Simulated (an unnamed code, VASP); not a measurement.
# CuF2 (CuF2 monolayer) in two plane-wave programs

One calculation is typed for both programs; each brings its own data sets. How far apart do they land? The cell is taken from a series of runs on this material, whose earlier steps may have relaxed, scaled, displaced or heated it; both programs get it as it stands.

Calculated with the unnamed code; plane waves, with VASP 6.6.1 beside it; r2SCAN, DFT+U.

### 1. The starting structure

The cell holds 6 atoms: 2 Cu and 4 F. Cell: a = 3.733 Å, b = 7.466 Å, c = 15.000 Å, α = 90.0°, β = 90.0°, γ = 90.0°. It derives from CuF2. One layer cut from the bulk crystal, unrelaxed. Vacuum lies along c.

### 2. The unnamed code: single point, r2SCAN, DFT+U

The unnamed code runs on its default PAW (the set named soft_2) files.

With cell and atoms fixed, the geometry can't cause a difference; cores, projectors, grids and the points listed under the comparison can.

File input.yaml:

```yaml
crystal:
  lattice:
    - [3.732798, 0.0, 0.0]
    - [0.0, 7.465596, 0.0]
    - [0.0, 0.0, 15.0]
  atoms:
    - { symbol: Cu, position: [0.0, 0.0, 0.5], spin: 1.0 }
    - { symbol: Cu, position: [0.0, 0.5, 0.5], spin: 1.0 }
    - { symbol: F, position: [0.5, 0.0, 0.5] }
    - { symbol: F, position: [0.5, 0.5, 0.5] }
    - { symbol: F, position: [0.0, 0.25, 0.5] }
    - { symbol: F, position: [0.0, 0.75, 0.5] }
magnetization:
  spin_polarized: true
kpoints:
  mp_grid: { grid: [7, 4, 1] }
hamiltonian:
  xc: r2scan
  hubbard:
    sites:
      - { species: Cu, l: d, u_eff: 3.9 }
      - { site: 0, l: d, u_eff: 3.9, starting_ns: [{ spin: up, occupation_matrix: cu1_major }, { spin: down, occupation_matrix: cu1_minor }] }
      - { site: 1, l: d, u_eff: 3.9, starting_ns: [{ spin: up, occupation_matrix: cu1_major }, { spin: down, occupation_matrix: cu1_minor }] }
    projectors: ortho-atomic
    occupation_matrices:
      cu1_major:
        matrix:
          - [0.983, 0.0, 0.0, 0.0, 0.0]
          - [0.0, 0.994, 0.0, 0.0, 0.0]
          - [0.0, 0.0, 0.994, 0.0, 0.0]
          - [0.0, 0.0, 0.0, 0.99, 0.0]
          - [0.0, 0.0, 0.0, 0.0, 0.993]
      cu1_minor:
        matrix:
          - [0.98, 0.0, 0.0, 0.0, 0.0]
          - [0.0, 0.995, 0.0, 0.0, 0.0]
          - [0.0, 0.0, 0.995, 0.0, 0.0]
          - [0.0, 0.0, 0.0, 0.201, 0.0]
          - [0.0, 0.0, 0.0, 0.0, 0.993]
scf:
  occupations: { method: fermi_dirac, width: 0.03 }
output:
  eigenvalues: true
  write_density: true
  write_potential: true
  elf: true
  volumetric_format: npy
```

Command:

```console
> dft run input.yaml --threads 4 --pin off --max-ram 8192MiB --backend cpu --events-out ev --progress --plain --runs-dir out
```

Numbers of over 12 decimals in the logs are rounded to 6 here.

Log:

```text
Engine: dft, aarch64-unknown-linux-gnu
Pseudopotentials: kind: paw
Pseudopotential: Cu, paw, valence charge 19, recommended cutoff 500 eV (meta_gga), Cu.paw
Pseudopotential: F, paw, valence charge 7, recommended cutoff 500 eV (meta_gga), F.paw
Functional definition: r2SCAN
  parameter k0 = 0.174
  parameter k1 = 0.065
  parameter a1 = 4.9479
  exchange = r2scan_x(k0 = k0, k1 = k1, a1 = a1)
  correlation = r2scan_c
Crystal: 6 atoms, lattice volume = 418.013 Å³
Basis set: ecut = 500 eV, 10673 PW (Γ), exchange–correlation on 120×240×480 points (64 copies of the dense FFT grid, shifted against one another)
Bands: 41, of which v1, the nominal top of the filled ones, is band 33 counted from 1 (32 counted from 0)
Symmetry: 16 space group operations
Space group: P4/mmm (ITA 123), of the structure as read, at distance tolerance 7.5e-5 Å
Magnetic group: BNS 123.339 (UNI 999), of the structure as read, at distance tolerance 7.5e-5 Å
k-points: 12 of 28
Non-local potential: Cu, projectors of the file, l = 0: 3, l = 1: 2, l = 2: 3, l = 3: 1
Non-local potential: F, projectors of the file, l = 0: 2, l = 1: 2, l = 2: 1
PAW form: soft (Blöchl's): semilocal exchange-correlation on the pseudo side does not see the compensation charge
PAW frozen core: Cu, regenerated for the run's functional (the file was generated under x = pbe(κ = 0.804, μ = 0.219515), c = pbe(β = 0.066725))
PAW frozen core: F, regenerated for the run's functional (the file was generated under x = pbe(κ = 0.804, μ = 0.219515), c = pbe(β = 0.066725))
PAW one-centre angular grid: Cu, 590 points (default); XC on 160 Gauss nodes
PAW one-centre angular grid: F, 302 points (default); XC on 160 Gauss nodes
Initial density: superposition of atomic densities (neutral atoms: chi_scale 0, normalization atom)
Starting moments: Σ|m| = 2 μB on 2 of 6 sites
Initial wavefunctions: pseudopotential atomic-orbital guess
Functional: x = r2scan, c = r2scan; τ floored in thin density (d = 2e-4 eV/Å³)
SCF iter   1: F=—  HF=-16504.385400 eV  |F-HF|=—  |Δ(HF+E_count)|=         —  Δρ=4.61e-2 (↑3.82e-2 ↓4.61e-2)  dr2=2.35e1  dr2_τ=2.37e-1  dr2_m=5.46e-1  M=2.000 μB ∫|m|=2.142 μB  β_m=1.00  ethr=3.10e-3  ⟨swp⟩=6.6  Hψ=3964  notcnv=0
preconditioner: auto → Resta (q_TF=auto, 2.006 Å⁻¹)  ε∞=2.1  [insulator: Δε(μ)=1.888 eV  Ē_g=11.202 eV  σ=0.030 eV  W_gap=1.00  n_scr=58 (ndim 8)  ℏωp=11.8 eV  f_vac=0.768  D(μ)=0.00/eV (n_scr^D=0)  ε∞_Penn≈2.1  vacuum switching on, ρ_ref=9.1e-3 e/Å³]
spin=Collinear: Resta preconditioning applied to the charge; magnetization (m = ρ↑ − ρ↓) channel mixes plain (no charge-response kernel on spin).
SCF iter   2: F=—  HF=-16498.601737 eV  |F-HF|=—  |Δ(HF+E_count)|=    5.78e0  Δρ=1.45e-2 (↑1.45e-2 ↓1.26e-2)  dr2=2.94e0  dr2_τ=3.61e-2  dr2_m=1.83e-2  M=2.000 μB ∫|m|=2.140 μB  β_m=0.30  ethr=3.10e-3  ⟨swp⟩=3.0  Hψ=2224  notcnv=0  defer=68  κ⁻¹=1.0e0(r=1)
SCF iter   3: F=—  HF=-16498.171081 eV  |F-HF|=—  |Δ(HF+E_count)|=   4.31e-1  Δρ=9.07e-3 (↑8.59e-3 ↓9.07e-3)  dr2=6.24e-1  dr2_τ=1.39e-2  dr2_m=3.08e-2  M=2.000 μB ∫|m|=2.125 μB  β_m=0.30  ethr=3.10e-3  ⟨swp⟩=2.2  Hψ=1794  notcnv=0  defer=59  κ⁻¹=2.2e-2(r=2)
SCF iter   4: F=—  HF=-16498.251827 eV  |F-HF|=—  |Δ(HF+E_count)|=   8.07e-2  Δρ=5.69e-3 (↑4.48e-3 ↓5.69e-3)  dr2=1.51e-1  dr2_τ=4.83e-3  dr2_m=2.23e-2  M=2.000 μB ∫|m|=2.121 μB  β_m=0.30  ethr=9.46e-4  ⟨swp⟩=3.1  Hψ=1895  notcnv=0  defer=57  κ⁻¹=5.8e-3(r=3)
SCF iter   5: F=—  HF=-16498.353368 eV  |F-HF|=—  |Δ(HF+E_count)|=   1.02e-1  Δρ=2.71e-3 (↑1.62e-3 ↓2.71e-3)  dr2=6.71e-3  dr2_τ=5.05e-4  dr2_m=1.64e-2  M=2.000 μB ∫|m|=2.117 μB  β_m=0.30  ethr=2.29e-4  ⟨swp⟩=2.8  Hψ=1694  notcnv=0  defer=57  κ⁻¹=6.3e-6(r=4)
SCF iter   6: F=—  HF=-16498.408611 eV  |F-HF|=—  |Δ(HF+E_count)|=   5.52e-2  Δρ=1.66e-3 (↑1.66e-3 ↓1.46e-3)  dr2=2.23e-3  dr2_τ=1.93e-4  dr2_m=8.61e-3  M=2.000 μB ∫|m|=2.117 μB  β_m=0.30  ethr=1.02e-5  ⟨swp⟩=3.2  Hψ=2146  notcnv=0  defer=55  κ⁻¹=1.6e-6(r=5)
SCF iter   7: F=—  HF=-16498.433879 eV  |F-HF|=—  |Δ(HF+E_count)|=   2.53e-2  Δρ=1.26e-3 (↑1.26e-3 ↓9.71e-4)  dr2=2.15e-4  dr2_τ=1.10e-4  dr2_m=4.74e-3  M=2.000 μB ∫|m|=2.118 μB  β_m=1.20  ethr=3.38e-6  ⟨swp⟩=2.3  Hψ=1860  notcnv=0  defer=55
Mixer restart at iter 7: flushing history
spin-set hold released at iteration 7 (site moments contracting): the magnetisation degrees of freedom join the quasi-Newton model from the next iteration; the mixer history was flushed
SCF iter   8: F=—  HF=-16498.449340 eV  |F-HF|=—  |Δ(HF+E_count)|=   1.55e-2  Δρ=2.00e-4 (↑1.13e-4 ↓2.00e-4)  dr2=7.81e-5  dr2_τ=8.09e-6  dr2_m=5.09e-5  M=2.000 μB ∫|m|=2.122 μB  β_m=1.20  ethr=3.25e-7  ⟨swp⟩=2.9  Hψ=1977  notcnv=0  defer=55  κ⁻¹=1.0e0(r=1)
SCF iter   9: F=—  HF=-16498.455211 eV  |F-HF|=—  |Δ(HF+E_count)|=   5.87e-3  Δρ=1.29e-4 (↑1.29e-4 ↓9.94e-5)  dr2=8.44e-5  dr2_τ=1.11e-6  dr2_m=3.75e-6  M=2.000 μB ∫|m|=2.123 μB  β_m=1.20  ethr=1.18e-7  ⟨swp⟩=2.0  Hψ=1864  notcnv=0  defer=55  κ⁻¹=1.1e-2(r=2)
SCF iter  10: F=—  HF=-16498.458864 eV  |F-HF|=—  |Δ(HF+E_count)|=   3.65e-3  Δρ=9.33e-5 (↑9.33e-5 ↓8.36e-5)  dr2=5.67e-5  dr2_τ=6.09e-7  dr2_m=5.45e-7  M=2.000 μB ∫|m|=2.123 μB  β_m=1.20  ethr=1.18e-7  ⟨swp⟩=2.0  Hψ=1858  notcnv=0  defer=55  κ⁻¹=1.2e-3(r=3)
SCF iter  11: F=—  HF=-16498.461893 eV  |F-HF|=—  |Δ(HF+E_count)|=   3.03e-3  Δρ=3.62e-5 (↑3.62e-5 ↓3.21e-5)  dr2=1.06e-5  dr2_τ=9.11e-8  dr2_m=3.11e-7  M=2.000 μB ∫|m|=2.122 μB  β_m=1.20  ethr=8.59e-8  ⟨swp⟩=2.5  Hψ=1889  notcnv=0  defer=55  κ⁻¹=2.3e-4(r=4)
SCF iter  12: F=—  HF=-16498.461968 eV  |F-HF|=—  |Δ(HF+E_count)|=   7.45e-5  Δρ=1.14e-5 (↑1.00e-5 ↓1.14e-5)  dr2=1.37e-6  dr2_τ=9.24e-9  dr2_m=1.40e-8  M=2.000 μB ∫|m|=2.122 μB  β_m=1.20  ethr=1.61e-8  ⟨swp⟩=2.0  Hψ=1727  notcnv=0  defer=55  κ⁻¹=1.3e-4(r=5)
SCF iter  13: F=—  HF=-16498.461970 eV  |F-HF|=—  |Δ(HF+E_count)|=   2.60e-6  Δρ=4.07e-6 (↑3.63e-6 ↓4.07e-6)  dr2=9.13e-8  dr2_τ=2.06e-9  dr2_m=1.60e-9  M=2.000 μB ∫|m|=2.122 μB  β_m=1.20  ethr=1.52e-10  ⟨swp⟩=9.1  Hψ=4165  notcnv=0  κ⁻¹=2.3e-5(r=6)
SCF iter  14: F=—  HF=-16498.461970 eV  |F-HF|=—  |Δ(HF+E_count)|=   2.87e-7  Δρ=1.76e-6 (↑1.64e-6 ↓1.76e-6)  dr2=1.91e-8  dr2_τ=3.12e-10  dr2_m=3.25e-10  M=2.000 μB ∫|m|=2.122 μB  β_m=1.20  ethr=1.38e-10  ⟨swp⟩=5.9  Hψ=3028  notcnv=0  κ⁻¹=2.6e-6(r=7)
SCF iter  15: F=—  HF=-16498.461970 eV  |F-HF|=—  |Δ(HF+E_count)|=   2.47e-7  Δρ=1.09e-6 (↑8.82e-7 ↓1.09e-6)  dr2=6.92e-9  dr2_τ=1.06e-10  dr2_m=1.45e-10  M=2.000 μB ∫|m|=2.122 μB  β_m=1.20  ethr=2.90e-11  ⟨swp⟩=4.8  Hψ=2519  notcnv=0  κ⁻¹=4.1e-7(r=8)
SCF iter  16: F=-16498.461971 eV  HF=-16498.461971 eV  |F-HF|=1.64e-9  |Δ(HF+E_count)|=   3.42e-7  Δρ=1.67e-7 (↑1.34e-7 ↓1.67e-7)  dr2=1.82e-10  dr2_τ=4.36e-12  dr2_m=1.91e-11  M=2.000 μB ∫|m|=2.122 μB  ethr=1.05e-11  ⟨swp⟩=5.6  Hψ=3327  notcnv=0
SCF 1 converged in 16 iterations: F = -16498.461971 eV  dr2 = 1.82e-10
  greatest PAW one-centre occupation: 1.000 electrons in one spin orbital (limit 2), on the Cu atom at site 1 (counted from 0), in its partial waves of l = 0
WARN: The output density's exchange-correlation potential varies sharply where the density is thin. Do not read a vacuum level from v_tot or v_xc, or from such a field of the output density. On a cell that repeats whose density bears no net charge and no dipole along the vacuum's axis use v_es (v_loc + v_h of the components); under efield.dipole_correction with no amplitude use v_es + v_field, which holds any externa [...]
this state was not tested for a lower state beside it, because the mixer in use, unlike msr1, does not test its closes by its own steps (another_mixer; see scf.mixing.algorithm and scf.lower_state_search)
SCF converged after 16 iterations
Magnetization: 2.0000 μB (34.0000 up, 32.0000 down)
Absolute magnetization: 2.0891 μB (∫|ρ↑−ρ↓|, with the PAW one-centre terms)
Spin contamination: 0.0024 ħ² per cell (⟨S²⟩ above its minimum at these occupations)
Per-site moments (μB) at R_I (Å): [(0.825916, 0.769890), (0.825916, 0.769890), (0.078747, 0.769890), (0.078747, 0.769890), (0.078749, 0.769890), (0.078749, 0.769890)]
Free energy (F): -16498.461971 eV
Harris-Foulkes:  -16498.461971 eV  (|F-HF|=1.64e-9)
Internal energy: -16498.461971 eV  (E = F + TS)
E sigma→0 (E₀):  -16498.461971 eV
Fermi energy:    -4.088846 eV
--- Per-component energies (eV) ---
  E_band       = -1985.822108
  E_kinetic    = 1416.532327
  E_local      = -41786.685248  (includes V_loc(G=0)·N_el)
  E_nonlocal   = 1073.982990
  E_hartree    = 19614.574503
  E_xc         = -478.427876
  E_vxc        = -704.375693  (∫ρ·V_xc dr)
  E_hubbard    = 0.944739  (on-site DFT+U / exact-exchange correction)
  E_vhub       = -33.671138  (the Hubbard potential's part of the band-sum identity)
  E_paw        = -4155.444041  (= ΣΔE_a)
  E_vpaw       = -1231.881586  (= ΣTr[D̂ρ^β])
  E_aug_tail   = 0.004136  (compensation charges beyond the density's cutoff)
  E_vtau       = 51.124709  (kinetic-family band-sum trace: ∫τ·v_τ [+ j·A + Jᵃ·Aᵃ] dr)
  E_ewald      = 7816.784281
  E_core_change = -0.727782  (= ΣΔE_core)
  E_smearing   = -0.000000  (= −TS)
  E_closure    = 0.000000  (closes the sum)
  Σ components = -16498.461971   (vs F -16498.461971, Δ=0.00e0)
--- Specified on-site occupations, and those of the state reported ---
  electrons in the specified blocks: 18.2360 specified, 18.2362 found
  site 0 (l=d) ↑: largest change of an orbital's occupation 0.0002; electrons 4.9540 specified, 4.9537 found; spectral distance 0.0003
  site 1 (l=d) ↑: largest change of an orbital's occupation 0.0002; electrons 4.9540 specified, 4.9537 found; spectral distance 0.0003
  site 1 (l=d) ↓: largest change of an orbital's occupation 0.0002; electrons 4.1640 specified, 4.1644 found; spectral distance 0.0003
  site 0 (l=d) ↓: largest change of an orbital's occupation 0.0002; electrons 4.1640 specified, 4.1644 found; spectral distance 0.0003
--- Band table (eV; the first three rows and the last of 24) ---
  k-point 0 ↑: bands = [... 29 lower, -7.1321, -6.9648, -6.9648, -6.5850, -6.5335, -0.0756, 1.7037, 2.1427, ... 4 higher]
  k-point 1 ↑: bands = [... 29 lower, -7.1356, -7.0092, -6.8975, -6.6877, -6.5931, 0.1951, 1.8363, 1.9223, ... 4 higher]
  k-point 2 ↑: bands = [... 29 lower, -7.1001, -6.9268, -6.9268, -6.7415, -6.7415, 0.9270, 0.9270, 2.2222, ... 4 higher]
  k-point 11 ↓: bands = [... 29 lower, -6.3851, -6.2906, -6.2906, -1.5135, -1.5135, 3.1758, 3.1758, 3.2931, ... 4 higher]
Occupation matrices written to <dir>
```

It took 31 s on 4 threads of Arm Neoverse V2, shared host; peak memory 2.1 GiB.

(Continued in part 2 of 2.)

[Lines on the potential files, build, host, timing and source positions are cut from VASP's logs without a mark.]

[Logs are printed without paths, hosts, clocks, repeated set-up lines and the standing remarks that a program may print on its own settings, such as how far it seeks lower states.]

[Hosts, paths, dates, database ids (printed as entryN), source tags and the programs' standing remarks are cut or masked in the printed files.]

[VASP runs that did not converge can be left out without a line of their own.]
